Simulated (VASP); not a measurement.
# HfBe5 (P6/mmm) in VASP: single point with r2SCAN

Aim: the single point of HfBe5 with r2SCAN.

Program: VASP 6.6.1. These are calculated values, not measurements. Logs are shortened: lines on timing, memory, paths and dates and some standing lists are left out, and cuts for length are marked.

## 1. The cell of the first run

The structure is hexagonal, space group P6/mmm (No. 191). Conventional cell: a = 4.519 Å, b = 4.519 Å, c = 3.440 Å, α = 90.00°, β = 90.00°, γ = 120.00°. Within 3.5 Å of Hf (site symmetry 6/mmm) lie 18 Be at 2.61 to 2.84 Å and 2 Hf at 3.44 Å. Within 2.9 Å of Be (site symmetry -6m2) lie 9 Be at 2.16 to 2.61 Å and 3 Hf at 2.61 Å. Be (site symmetry mmm) has 8 Be at 2.16 to 2.26 Å and 4 Hf at 2.84 Å within 2.9 Å.

## 2. Single point, r2SCAN

Input file POSCAR:

```
HfBe5
1.0
    4.5194023400      0.0000000000      0.0000000000
   -2.2597011700      3.9139172400      0.0000000000
    0.0000000000      0.0000000000      3.4396904300
Hf Be
1 5
Direct
    0.0000000000      0.0000000000      0.0000000000
    0.3333333302      0.6666666692      0.0000000000
    0.6666666698      0.3333333308      0.0000000000
    0.5000000000      0.0000000000      0.5000000015
    0.5000000011      0.5000000000      0.5000000015
   -0.0000000011      0.5000000000      0.5000000015
```

Input file INCAR.step1:

```
SYSTEM = HfBe5
ALGO = Normal ; EDIFF = 1E-4
ENCUT = 520 ; GGA = PE
ISMEAR = 0 ; LASPH = .True.
LCHARG = .False. ; LREAL = .False.
LWAVE = .True. ; NBANDS = 19
NELM = 80 ; PREC = Accurate
SIGMA = 0.1
```

Input file INCAR.step2:

```
SYSTEM = HfBe5
ALGO = Normal ; EDIFF = 1E-6
ENCUT = 520 ; ISIF = 2
ISMEAR = 0 ; ISTART = 1
LASPH = .True. ; LCHARG = .False.
LMIXTAU = .True. ; LREAL = .False.
LWAVE = .False. ; METAGGA = R2SCAN
NBANDS = 19 ; NELM = 80
PREC = Accurate ; SIGMA = 0.1
```

Input file KPOINTS:

```
k-points
0
Gamma
  4 4 4
  0 0 0
```

Potentials or basis: VASP PAW PBE potentials, release 64 (Hf_pv, Be).

Started as:

```bash
$ cat potpaw_PBE.64/Hf_pv/POTCAR potpaw_PBE.64/Be/POTCAR > POTCAR
$ cp INCAR.step1 INCAR
$ mpirun -np 1 vasp_std > vasp.out
$ cp INCAR.step2 INCAR
$ mpirun -np 1 vasp_std > vasp.out
```

OUTCAR:

```text
SYSTEM = HfBe5
   EDIFF = 1E-6
   ENCUT = 520
   ISIF = 2
   ISMEAR = 0
   ISTART = 1
   LASPH = .True.
   LREAL = .False.
   METAGGA = R2SCAN
   NELM = 80
   PREC = Accurate

 ion  position               nearest neighbor table
   1  0.000  0.000  0.000-   2 2.61   3 2.61   2 2.61   3 2.61   3 2.61   2 2.61   6 2.84   5 2.84
                             4 2.84   4 2.84   6 2.84   5 2.84   6 2.84   5 2.84   4 2.84   4 2.84
   2  0.333  0.667  0.000-   4 2.16   6 2.16   4 2.16   6 2.16   5 2.16   5 2.16   1 2.61   1 2.61
                             1 2.61
   3  0.667  0.333  0.000-   6 2.16   4 2.16   6 2.16   4 2.16   5 2.16   5 2.16   1 2.61   1 2.61
                             1 2.61
   4  0.500  0.000  0.500-   2 2.16   3 2.16   2 2.16   3 2.16   5 2.26   6 2.26   5 2.26   6 2.26
                             1 2.84   1 2.84   1 2.84   1 2.84
   5  0.500  0.500  0.500-   3 2.16   2 2.16   3 2.16   2 2.16   6 2.26   4 2.26   4 2.26   6 2.26
                             1 2.84   1 2.84   1 2.84   1 2.84
   6  1.000  0.500  0.500-   3 2.16   2 2.16   3 2.16   2 2.16   5 2.26   4 2.26   4 2.26   5 2.26
                             1 2.84   1 2.84   1 2.84   1 2.84

  LATTYP: Found a hexagonal cell.
 ALAT       =     4.5194023400
 C/A-ratio  =     0.7610940941

  Lattice vectors:

 A1 = (   4.5194023400,   0.0000000000,   0.0000000000)
 A2 = (  -2.2597011700,   3.9139172400,   0.0000000000)
 A3 = (   0.0000000000,   0.0000000000,   3.4396904300)

Analysis of symmetry for initial positions (statically):
=====================================================================
 Subroutine PRICEL returns:
 Original cell was already a primitive cell.

 Routine SETGRP: Setting up the symmetry group for a
 hexagonal supercell.

 Subroutine GETGRP returns: Found 24 space group operations
 (whereof 24 operations were pure point group operations)
 out of a pool of 24 trial point group operations.

The static configuration has the point symmetry D_6h.

Analysis of symmetry for dynamics (positions and initial velocities):
=====================================================================
 Subroutine PRICEL returns:
 Original cell was already a primitive cell.

 Routine SETGRP: Setting up the symmetry group for a
 hexagonal supercell.

 Subroutine GETGRP returns: Found 24 space group operations
 (whereof 24 operations were pure point group operations)
 out of a pool of 24 trial point group operations.

The dynamic configuration has the point symmetry D_6h.

 Subroutine INISYM returns: Found 24 space group operations
 (whereof 24 operations are pure point group operations),
 and found     1 'primitive' translations

----------------------------------------------------------------------------------------

                                     Primitive cell

  volume of cell :      60.8432

  direct lattice vectors                    reciprocal lattice vectors
     4.519402340  0.000000000  0.000000000     0.221268195  0.127749252  0.000000000
    -2.259701170  3.913917240  0.000000000     0.000000000  0.255498504  0.000000000
     0.000000000  0.000000000  3.439690430     0.000000000  0.000000000  0.290723837

  length of vectors
     4.519402340  4.519402343  3.439690430     0.255498504  0.255498504  0.290723837

  position of ions in fractional coordinates (direct lattice)
     0.000000000  0.000000000  0.000000000
     0.333333330  0.666666669  0.000000000
     0.666666670  0.333333331  0.000000000
     0.500000000  0.000000000  0.500000001
     0.500000001  0.500000000  0.500000001
     0.999999999  0.500000000  0.500000001

  ion indices of the primitive-cell ions
   primitive index   ion index
                 1           1
                 2           2
                 3           3
                 4           4
                 5           5
                 6           6

----------------------------------------------------------------------------------------

 KPOINTS: k-points

Automatic generation of k-mesh.
 Grid dimensions read from file:
 generate k-points for:    4    4    4

 Generating k-lattice:

  Cartesian coordinates                     Fractional coordinates (reciprocal lattice)
     0.055317049  0.031937313  0.000000000     0.250000000 -0.000000000  0.000000000
     0.000000000  0.063874626  0.000000000     0.000000000  0.250000000  0.000000000
     0.000000000  0.000000000  0.072680959     0.000000000  0.000000000  0.250000000

  Length of vectors
     0.063874626  0.063874626  0.072680959

  Shift w.r.t. Gamma in fractional coordinates (k-lattice)
     0.000000000  0.000000000  0.000000000

 Subroutine IBZKPT returns following result:
 ===========================================

 Found     12 irreducible k-points:

 Following reciprocal coordinates:
            Coordinates               Weight
  0.000000  0.000000  0.000000      1.000000
  0.250000 -0.000000  0.000000      6.000000
  0.500000 -0.000000  0.000000      3.000000
  0.250000  0.250000  0.000000      6.000000
  0.000000  0.000000  0.250000      2.000000
  0.250000 -0.000000  0.250000     12.000000
  0.500000 -0.000000  0.250000      6.000000
  0.250000  0.250000  0.250000     12.000000
  0.000000  0.000000  0.500000      1.000000
  0.250000 -0.000000  0.500000      6.000000
  0.500000 -0.000000  0.500000      3.000000
  0.250000  0.250000  0.500000      6.000000
   k-points           NKPTS =     12   k-points in BZ     NKDIM =     12   number of bands    NBANDS=     19
   number of dos      NEDOS =    301   number of ions     NIONS =      6
   total plane-waves  NPLWV =  36288
   dimension x,y,z NGX =    36 NGY =   36 NGZ =   28
   dimension x,y,z NGXF=    72 NGYF=   72 NGZF=   56
   ions per type =               1   5
   NGX,Y,Z   is equivalent  to a cutoff of  13.24, 13.24, 13.53 a.u.
   NGXF,Y,Z  is equivalent  to a cutoff of  26.49, 26.49, 27.07 a.u.
 SYSTEM =  HfBe5
   PREC   = accura    normal or accurate (medium, high low for compatibility)
   ISTART =      1    job   : 0-new  1-cont  2-samecut
   ICHARG =      0    charge: 1-file 2-atom 10-const
   ISPIN  =      1    spin polarized calculation?
   LNONCOLLINEAR =      F non collinear calculations
   LSORBIT =      F    spin-orbit coupling
   LASPH  =      T    aspherical Exc in radial PAW
   ENCUT  =  520.0 eV  38.22 Ry    6.18 a.u.   8.40  8.40  6.40*2*pi/ulx,y,z
   NELM   =     80;   NELMIN=  2; NELMDL=  0     # of ELM steps
   EDIFF  = 0.1E-05   stopping-criterion for ELM
   LREAL  =      F    real-space projection
   EDIFFG = 0.1E-04   stopping-criterion for IOM
   NSW    =      0    number of steps for IOM
   IBRION =     -1    ionic relax: 0-MD 1-quasi-New 2-CG
   NFREE  =      0    steps in history (QN), initial steepest desc. (CG)
   ISIF   =      2    stress and relaxation
   ISYM   =      2    0-nonsym 1-usesym 2-fastsym
   POTIM  = 0.5000    time-step for ionic-motion
   TEBEG  =    0.0;   TEEND  =   0.0 temperature during run
   PSTRESS=    0.0 pullay stress
   NELECT =      20.0000    total number of electrons
   NUPDOWN=      -1.0000    fix difference up-down
   EMIN   =  10.00;   EMAX   =-10.00  energy-range for DOS
   EFERMI =   0.00;   METHOD = LEGACY
   ISMEAR =     0;   SIGMA  =   0.10  broadening in eV -4-tet -1-fermi 0-gaus
   EFERMI_NEDOS =   21; number of points for ismear=-14 and -15
   IALGO  =     38    algorithm
   IMIX   =      4    mixing-type and parameters
     AMIX     =   0.40;   BMIX     =  1.00
     AMIX_MAG =   1.60;   BMIX_MAG =  1.00
  volume/ion in A,a.u.               =      10.14        68.43
  Fermi-wavevector in a.u.,A,eV,Ry     =   1.129833  2.135074 17.368137  1.276522
  Thomas-Fermi vector in A             =   2.266527
   LORBIT       =      0    0 simple, 1 ext, 2 COOP (PROOUT), +10 PAW based schemes
   METAGGA = R2SCAN    functional components
   LHFCALC =     F    Hartree Fock is set to
   AEXX    =    0.0000 exact exchange contribution
   IVDW    =     0    specifies the selected vdW correction
   LEPSILON=     F    determine dielectric tensor
   LRPA    =     F    only Hartree local field effects (RPA)
 non-spin polarized calculation
 Gauss-broadening in eV      SIGMA  =   0.10
  energy-cutoff  :      520.00
  volume of cell :       60.84
 maximum number of plane-waves:      1668
 NGX is ok and might be reduce to    36
   NGX = 17   NGY = 17   NGZ = 13

 number of electron      19.9999999 magnetization

 Free energy of the ion-electron system (eV)
  ---------------------------------------------------
  ext. energy  EPLUGINS =         0.00000000
  ---------------------------------------------------
  free energy    TOTEN  =       -68.28223947 eV

  energy without entropy =      -68.26359315  energy(sigma->0) =      -68.27291631

 E-fermi :   5.6821     XC(G=0): -11.6578

 val. band max:        5.6687125276   @ k =   0.2500  -0.0000   0.0000
 cond. band min:       5.6858761733   @ k =   0.5000  -0.0000   0.0000
 fundamental gap:      0.0171636457
 Fermi energy:         5.6821108204

 k-point     1 :       0.0000    0.0000    0.0000
  band No.  band energies     occupation
      1     -25.8069      2.00000
      2     -25.8069      2.00000
      3     -25.5470      2.00000
      4      -4.5883      2.00000
      5       1.9468      2.00000
      6       1.9681      2.00000
[... 11 lines left out ...]
     18      13.5875      0.00000
     19      13.5875      0.00000

 k-point     2 :       0.2500   -0.0000    0.0000
  band No.  band energies     occupation
      1     -25.8167      2.00000
      2     -25.8100      2.00000
      3     -25.5460      2.00000
      4      -3.9746      2.00000
      5      -0.2894      2.00000
      6       2.1152      2.00000
[... 11 lines left out ...]
     18      13.7198      0.00000
     19      14.0579      0.00000

 k-point     3 :       0.5000   -0.0000    0.0000
  band No.  band energies     occupation
      1     -25.8265      2.00000
      2     -25.8131      2.00000
      3     -25.5449      2.00000
      4      -2.3636      2.00000
      5      -2.3060      2.00000
      6       1.5963      2.00000
[... 11 lines left out ...]
     18      14.8306      0.00000
     19      14.8718      0.00000

 k-point     4 :       0.2500    0.2500    0.0000
  band No.  band energies     occupation
      1     -25.8232      2.00000
      2     -25.8165      2.00000
      3     -25.5448      2.00000
      4      -2.8347      2.00000
      5      -1.2908      2.00000
      6      -0.0147      2.00000
[... 11 lines left out ...]
     18      13.1428      0.00000
     19      13.3454      0.00000

 k-point     5 :       0.0000    0.0000    0.2500
  band No.  band energies     occupation
      1     -25.7951      2.00000
      2     -25.7951      2.00000
      3     -25.6484      2.00000
      4      -3.8671      2.00000
      5       1.1933      2.00000
      6       2.1192      2.00000
[... 11 lines left out ...]
     18      13.6654      0.00000
     19      13.6654      0.00000
[... 70 lines left out ...]
      2     -25.7833      2.00000
      3     -25.7478      2.00000
      4      -2.1145      2.00000
      5      -1.5526      2.00000
      6       2.3158      2.00000
[... 11 lines left out ...]
     18      13.6374      0.00000
     19      13.6374      0.00000

 k-point    10 :       0.2500   -0.0000    0.5000
  band No.  band energies     occupation
      1     -25.7932      2.00000
      2     -25.7866      2.00000
      3     -25.7468      2.00000
      4      -1.4484      2.00000
      5      -1.3495      2.00000
      6       1.5165      2.00000
[... 11 lines left out ...]
     18      14.4829      0.00000
     19      14.5386      0.00000

 k-point    11 :       0.5000   -0.0000    0.5000
  band No.  band energies     occupation
      1     -25.8030      2.00000
      2     -25.7899      2.00000
      3     -25.7457      2.00000
      4      -0.9705      2.00000
      5       0.0899      2.00000
      6       0.3688      2.00000
[... 11 lines left out ...]
     18      13.8177      0.00000
     19      15.4710      0.00000

 k-point    12 :       0.2500    0.2500    0.5000
  band No.  band energies     occupation
      1     -25.7997      2.00000
      2     -25.7931      2.00000
      3     -25.7457      2.00000
      4      -0.8968      2.00000
      5      -0.2361      2.00000
      6       0.3637      2.00000
[... 11 lines left out ...]
     18      14.3017      0.00000
     19      14.6324      0.00000

------------------------ aborting loop because EDIFF is reached ----------------------------------------

  FORCE on cell =-STRESS in cart. coord.  units (eV):
  Direction    XX          YY          ZZ          XY          YZ          ZX
  --------------------------------------------------------------------------------------
  -------------------------------------------------------------------------------------
  Total        0.3430904      0.3430904     -0.9270940     -0.0000000      0.0000000      0.0000000
  in kB        9.0345621      9.0345621    -24.4130675     -0.0000000      0.0000000      0.0000000
  external PRESSURE =      -2.1146478 kB  Pullay stress =       0.0000000 kB

 VOLUME and BASIS-vectors are now :
 -----------------------------------------------------------------------------
  energy-cutoff  :      520.00
  volume of cell :       60.84
      direct lattice vectors                 reciprocal lattice vectors
     4.519402340  0.000000000  0.000000000     0.221268195  0.127749252  0.000000000
    -2.259701170  3.913917240  0.000000000     0.000000000  0.255498504  0.000000000
     0.000000000  0.000000000  3.439690430     0.000000000  0.000000000  0.290723837

 POSITION                                       TOTAL-FORCE (eV/Angst)
 -----------------------------------------------------------------------------------
      0.00000      0.00000      0.00000         0.000000     -0.000000      0.000000
     -0.00000      2.60928      0.00000         0.000000     -0.000000      0.000000
      2.25970      1.30464      0.00000        -0.000000      0.000000      0.000000
      2.25970      0.00000      1.71985        -0.000000     -0.000000      0.000000
      1.12985      1.95696      1.71985         0.000000     -0.000000      0.000000
      3.38955      1.95696      1.71985        -0.000000     -0.000000      0.000000
 -----------------------------------------------------------------------------------
    total drift:                                0.000000      0.000000      0.000000

  FREE ENERGIE OF THE ION-ELECTRON SYSTEM (eV)
  ---------------------------------------------------
  free  energy   TOTEN  =       -68.2822394740 eV

  energy  without entropy=      -68.2635931511  energy(sigma->0) =      -68.27291631
```

Run time: 83 s. Hardware: 1 thread of Intel Xeon 8259CL, shared host; peak memory 0.19 GiB.

What came out:

```yaml
Free_energy: -68.2822 eV
Pressure: -0.2 GPa
Band_gap_on_the_k_mesh: zero (bands 10 and 11 overlap by 1.02 eV)
```

Stress tensor (GPa, compression positive):
```
 0.90  0.00  0.00
 0.00  0.90  0.00
 0.00  0.00 -2.44
```

Caveat: the k points lie up to 0.46 Å⁻¹ apart, too coarse for converged energies and pressures of a metal; the PAW data sets were made with another functional, which shifts forces and pressure a little; spin-orbit coupling is left out, which moves the levels of the heavy elements.
